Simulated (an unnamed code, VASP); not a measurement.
# Cross-check of Te2Pd (Merenskyite) between VASP and the unnamed code

Wanted: the spread between two codes on one cell, functional and k mesh. The cell comes out of the VASP series on this material, whose earlier steps may have relaxed, scaled or displaced it; both programs get it as it stands.

Program: the unnamed code. Level of theory: plane waves, with VASP 6.6.1 beside it; relaxation of cell and atoms at PBEsol with D3(BJ). Results are calculated unless marked as measured.

## 1. Starting point

It takes space group P-3m1 (No. 164, trigonal). The conventional cell has a = 3.990 Å, b = 3.990 Å, c = 4.953 Å, α = 90.00°, β = 90.00°, γ = 120.00°. Nearest to Te lie 3 Pd at 2.67 Å. Nearest to Pd lie 6 Te at 2.67 Å. Farther neighbours and most contacts between anions are not listed.

As a file:

```
Te Pd
1.0
     3.98997    0.00000    0.00000
    -1.99498    3.45541    0.00000
     0.00000    0.00000    4.95286
Te Pd
2 1
Direct
  0.66667 0.33333 0.72602
  0.33333 0.66667 0.27398
  0.00000 0.00000 0.00000
```

## 2. VASP: relaxation of cell and atoms, PBEsol with D3(BJ)

The relaxed volume is the usual yardstick between codes: its relative difference is about their pressure difference at one cell divided by the bulk modulus.

Lines of VASP's logs that name or quote its potential files are left out.

Contents of INCAR:

```
SYSTEM = Te2Pd
PREC = Accurate
ENCUT = 450
EDIFF = 1E-06
NELM = 100
ISMEAR = 1
SIGMA = 0.15
LREAL = .FALSE.
ALGO = Normal
GGA = PS
IVDW = 12
NBANDS = 17
LORBIT = 11
LWAVE = .FALSE.
LCHARG = .FALSE.
KPAR = 4
IBRION = 2
NSW = 50
ISIF = 3
EDIFFG = -0.004
```

Contents of POSCAR:

```
Te2Pd
1.0
    3.9899662060      0.0000000000      0.0000000000
   -1.9949831030      3.4554120947      0.0000000000
    0.0000000000      0.0000000000      4.9528637285
Te Pd
2 1
Direct
    0.6666666667      0.3333333333      0.7260174282
    0.3333333333      0.6666666667      0.2739825718
    0.0000000000      0.0000000000      0.0000000000
```

Contents of KPOINTS:

```
Automatic mesh
0
Gamma
10 10 8
0 0 0
```

PAW data sets: Te and Pd (PBE family, release 64).

Run with:

```sh
$ mpirun -np 4 vasp_std
```

Numbers of over 12 decimals in the logs are rounded to 6 here.

Log:

```text
[banner, memory and clock lines left out]
running    4 mpi-ranks, on    1 nodes
 distrk:  each k-point on    1 cores,    4 groups
 distr:  one band on    1 cores,    1 groups

 POSCAR found type information on POSCAR TePd
 POSCAR found :  2 types and       3 ions
|                                                                             |
|               ----> ADVICE to this user running VASP <----                  |
|                                                                             |
|     You enforced a specific xc type in the INCAR file but a different       |
|     [... a line on the potential file left out ...]
|     I HOPE YOU KNOW WHAT YOU ARE DOING!                                     |
|                                                                             |

 LDA part: xc-table for (Slater+PW92), standard interpolation
 POSCAR, INCAR and KPOINTS ok, starting setup
 FFT: planning ... GRIDC
 FFT: planning ... GRID_SOFT
 FFT: planning ... GRID
 WAVECAR not read
 entering main loop
       N       E                     dE             d eps       ncg     rms          rms(c)
DAV:   1     0.973835413409E+02    0.97384E+02   -0.86213E+03  3204   0.983E+02
DAV:   2    -0.105093169653E+02   -0.10789E+03   -0.10512E+03  3945   0.203E+02
DAV:   3    -0.143327143637E+02   -0.38234E+01   -0.37920E+01  3790   0.390E+01
DAV:   4    -0.143829144933E+02   -0.50200E-01   -0.50185E-01  4188   0.484E+00
DAV:   5    -0.143839641308E+02   -0.10496E-02   -0.10496E-02  3966   0.636E-01    0.130E+01
DAV:   6    -0.142114565008E+02    0.17251E+00   -0.17418E+00  3308   0.130E+01    0.818E+00
DAV:   7    -0.141294064805E+02    0.82050E-01   -0.68752E-01  3317   0.965E+00    0.397E+00
DAV:   8    -0.140848264552E+02    0.44580E-01   -0.15108E-01  3405   0.390E+00    0.925E-01
DAV:   9    -0.140844692787E+02    0.35718E-03   -0.64600E-03  3741   0.583E-01    0.498E-01
DAV:  10    -0.140841918247E+02    0.27745E-03   -0.16717E-03  3509   0.280E-01    0.868E-02
DAV:  11    -0.140841655151E+02    0.26310E-04   -0.21045E-04  3463   0.925E-02    0.334E-02
DAV:  12    -0.140841663443E+02   -0.82922E-06   -0.11472E-05  4061   0.238E-02    0.182E-02
DAV:  13    -0.140841655336E+02    0.81075E-06   -0.31399E-06  3388   0.123E-02
   1 F= -.15685971E+02 E0= -.15685139E+02  d E =-.156860E+02
 curvature:   0.00 expect dE= 0.000E+00 dE for cont linesearch  0.000E+00
 trial: gam= 0.00000 g(F)=  0.360E-06 g(S)=  0.104E-04 ort = 0.000E+00 (trialstep = 0.100E+01)
 search vector abs. value=  0.107E-04
 bond charge predicted
       N       E                     dE             d eps       ncg     rms          rms(c)
DAV:   1    -0.140854048443E+02   -0.12385E-02   -0.14371E-03  3336   0.346E-01    0.689E-02
DAV:   2    -0.140853509064E+02    0.53938E-04   -0.73199E-04  3336   0.294E-01    0.498E-02
DAV:   3    -0.140853112698E+02    0.39637E-04   -0.12114E-04  3316   0.126E-01    0.134E-02
DAV:   4    -0.140853077355E+02    0.35343E-05   -0.11528E-05  3484   0.180E-02    0.516E-03
DAV:   5    -0.140853069619E+02    0.77364E-06   -0.16051E-06  1744   0.109E-02
   2 F= -.15685962E+02 E0= -.15685128E+02  d E =0.864475E-05
 trial-energy change:    0.000009  1 .order    0.000005   -0.000011    0.000020
 step:   0.2164(harm=  0.3490)  dis= 0.00002  next Energy=   -15.685972 (dE=-0.112E-05)
 bond charge predicted
       N       E                     dE             d eps       ncg     rms          rms(c)
DAV:   1    -0.140844710867E+02    0.83665E-03   -0.89039E-04  3311   0.271E-01    0.538E-02
DAV:   2    -0.140844381595E+02    0.32927E-04   -0.42801E-04  3331   0.225E-01    0.365E-02
DAV:   3    -0.140844158638E+02    0.22296E-04   -0.70722E-05  3292   0.968E-02    0.120E-02
DAV:   4    -0.140844144946E+02    0.13692E-05   -0.71965E-06  3425   0.141E-02    0.384E-03
DAV:   5    -0.140844144610E+02    0.33561E-07   -0.10185E-06  1656   0.894E-03
   3 F= -.15685971E+02 E0= -.15685138E+02  d E =0.695742E-07
 curvature:  -0.17 expect dE=-0.144E-07 dE for cont linesearch -0.786E-10
 trial: gam= 0.00141 g(F)=  0.333E-07 g(S)=  0.528E-07 ort = 0.710E-07 (trialstep = 0.843E+00)
 search vector abs. value=  0.864E-07
 reached required accuracy - stopping structural energy minimisation
```

OUTCAR, selected parts (step 2):

```text
ion  position               nearest neighbor table
   1  0.667  0.333  0.726-   3 2.67   3 2.67   3 2.67   2 3.21   2 3.21   2 3.21   2 3.56   2 3.56
                             2 3.56
   2  0.333  0.667  0.274-   3 2.67   3 2.67   3 2.67   1 3.21   1 3.21   1 3.21   1 3.56   1 3.56
                             1 3.56
   3  0.000  0.000  0.000-   1 2.67   2 2.67   1 2.67   2 2.67   1 2.67   2 2.67

  LATTYP: Found a hexagonal cell.
 ALAT       =     3.9899662060
 C/A-ratio  =     1.2413297439

 Subroutine GETGRP returns: Found 12 space group operations
 (whereof 12 operations were pure point group operations)

The static configuration has the point symmetry D_3d.

 Found     94 irreducible k-points:

   k-points           NKPTS =     94   k-points in BZ     NKDIM =     94   number of bands    NBANDS=     17

   dimension x,y,z NGX =    28 NGY =   28 NGZ =   36
   dimension x,y,z NGXF=    56 NGYF=   56 NGZF=   72

   ENCUT  =  450.0 eV  33.07 Ry    5.75 a.u.   6.90  6.90  8.57*2*pi/ulx,y,z

   NELECT =      22.0000    total number of electrons

 k-points in reciprocal lattice and weights: Automatic mesh
   0.00000000  0.00000000  0.00000000       0.001
   0.10000000  0.00000000  0.00000000       0.007
   0.20000000  0.00000000  0.00000000       0.007
   0.30000000  0.00000000  0.00000000       0.007
   0.40000000 -0.00000000  0.00000000       0.007
   0.50000000 -0.00000000  0.00000000       0.004
   0.10000000  0.10000000  0.00000000       0.007
   0.20000000  0.10000000  0.00000000       0.015
   0.30000000  0.10000000  0.00000000       0.015
[...]
0.40000000  0.20000000  0.50000000       0.007
   0.30000000  0.30000000  0.50000000       0.007

 Edisp (eV)   -1.60066

 average (electrostatic) potential at core
       1 -85.7588       2 -85.7588       3 -72.1697

 E-fermi :   9.0388

 k-point     1 :       0.0000    0.0000    0.0000
  band No.  band energies     occupation
    ...
      6       5.5335      2.00000
      7       5.5335      2.00000
      8       6.6244      2.00000
      9       9.0226      1.18169
     10       9.0226      1.18169
     11       9.5511     -0.00002
     12       9.5511     -0.00002
     13      11.0124     -0.00000
     14      12.0476      0.00000
     15      14.4655      0.00000
    ...

 k-point     2 :       0.1000    0.0000    0.0000
  band No.  band energies     occupation
    ...
      6       5.4616      2.00000
      7       5.4945      2.00000
      8       6.5523      2.00000
      9       7.9711      2.00000
     10       8.3750      2.00000
     11       9.3463     -0.01356
     12      10.1665     -0.00000
     13      11.4349     -0.00000
     14      12.4699      0.00000
     15      14.7845      0.00000
    ...

 k-point     3 :       0.2000    0.0000    0.0000
  band No.  band energies     occupation
    ...
      7       5.4042      2.00000
      8       6.2044      2.00000
      9       6.9461      2.00000
     10       7.5636      2.00000
     11       8.6105      2.00041
     12      10.8601     -0.00000
     13      11.1811     -0.00000
     14      13.2679      0.00000
     15      14.7382      0.00000
     16      15.9975      0.00000
    ...

 Edisp (eV)   -1.60156

  Total       0.00055     0.00055    -0.00164     0.00000    -0.00000    -0.00000
  in kB       0.01288     0.01288    -0.03839     0.00000    -0.00000    -0.00000
  external pressure =       -0.00 kB  Pullay stress =        0.00 kB

  energy-cutoff  :      450.00
  volume of cell :       68.30
      direct lattice vectors                 reciprocal lattice vectors
     3.990185546  0.000000000  0.000000000     0.250614912  0.144692587  0.000000000
    -1.995092773  3.455602048 -0.000000000     0.000000000  0.289385174  0.000000000
     0.000000000  0.000000000  4.953071705     0.000000000  0.000000000  0.201894917

 POSITION                                       TOTAL-FORCE (eV/Angst)
 -----------------------------------------------------------------------------------
      1.99509      1.15187      3.59600         0.000000     -0.000000     -0.000588
     -0.00000      2.30373      1.35708        -0.000000      0.000000      0.000588
      0.00000      0.00000      0.00000        -0.000000      0.000000      0.000000
 -----------------------------------------------------------------------------------
    total drift:                               -0.000000      0.000000      0.000000

  FREE ENERGIE OF THE ION-ELECTRON SYSTEM (eV)
  ---------------------------------------------------
  free  energy   TOTEN  =       -15.6859709973 eV

  energy  without entropy=      -15.6834732425  energy(sigma->0) =      -15.68513841

 reached required accuracy - stopping structural energy minimisation

 total charge
# of ion       s       p       d       tot
------------------------------------------
    1        1.405   1.857   0.073   3.335
    2        1.405   1.857   0.073   3.335
    3        0.492   0.594   8.554   9.641
--------------------------------------------------
tot          3.303   4.307   8.701  16.312

[... 3 further parts left out ...]
```

The run keeps the 12 symmetry operations of its start, so it cannot find a distortion of lower symmetry.

(Part 1 of 2 ends here.)

[Lines on the potential files, build, host, timing and source positions are cut from VASP's logs without a mark.]

[Logs are printed without paths, hosts, clocks, repeated set-up lines and the standing remarks that a program may print on its own settings, such as how far it seeks lower states.]

[Hosts, paths, dates, database ids (printed as entryN), source tags and the programs' standing remarks are cut or masked in the printed files.]
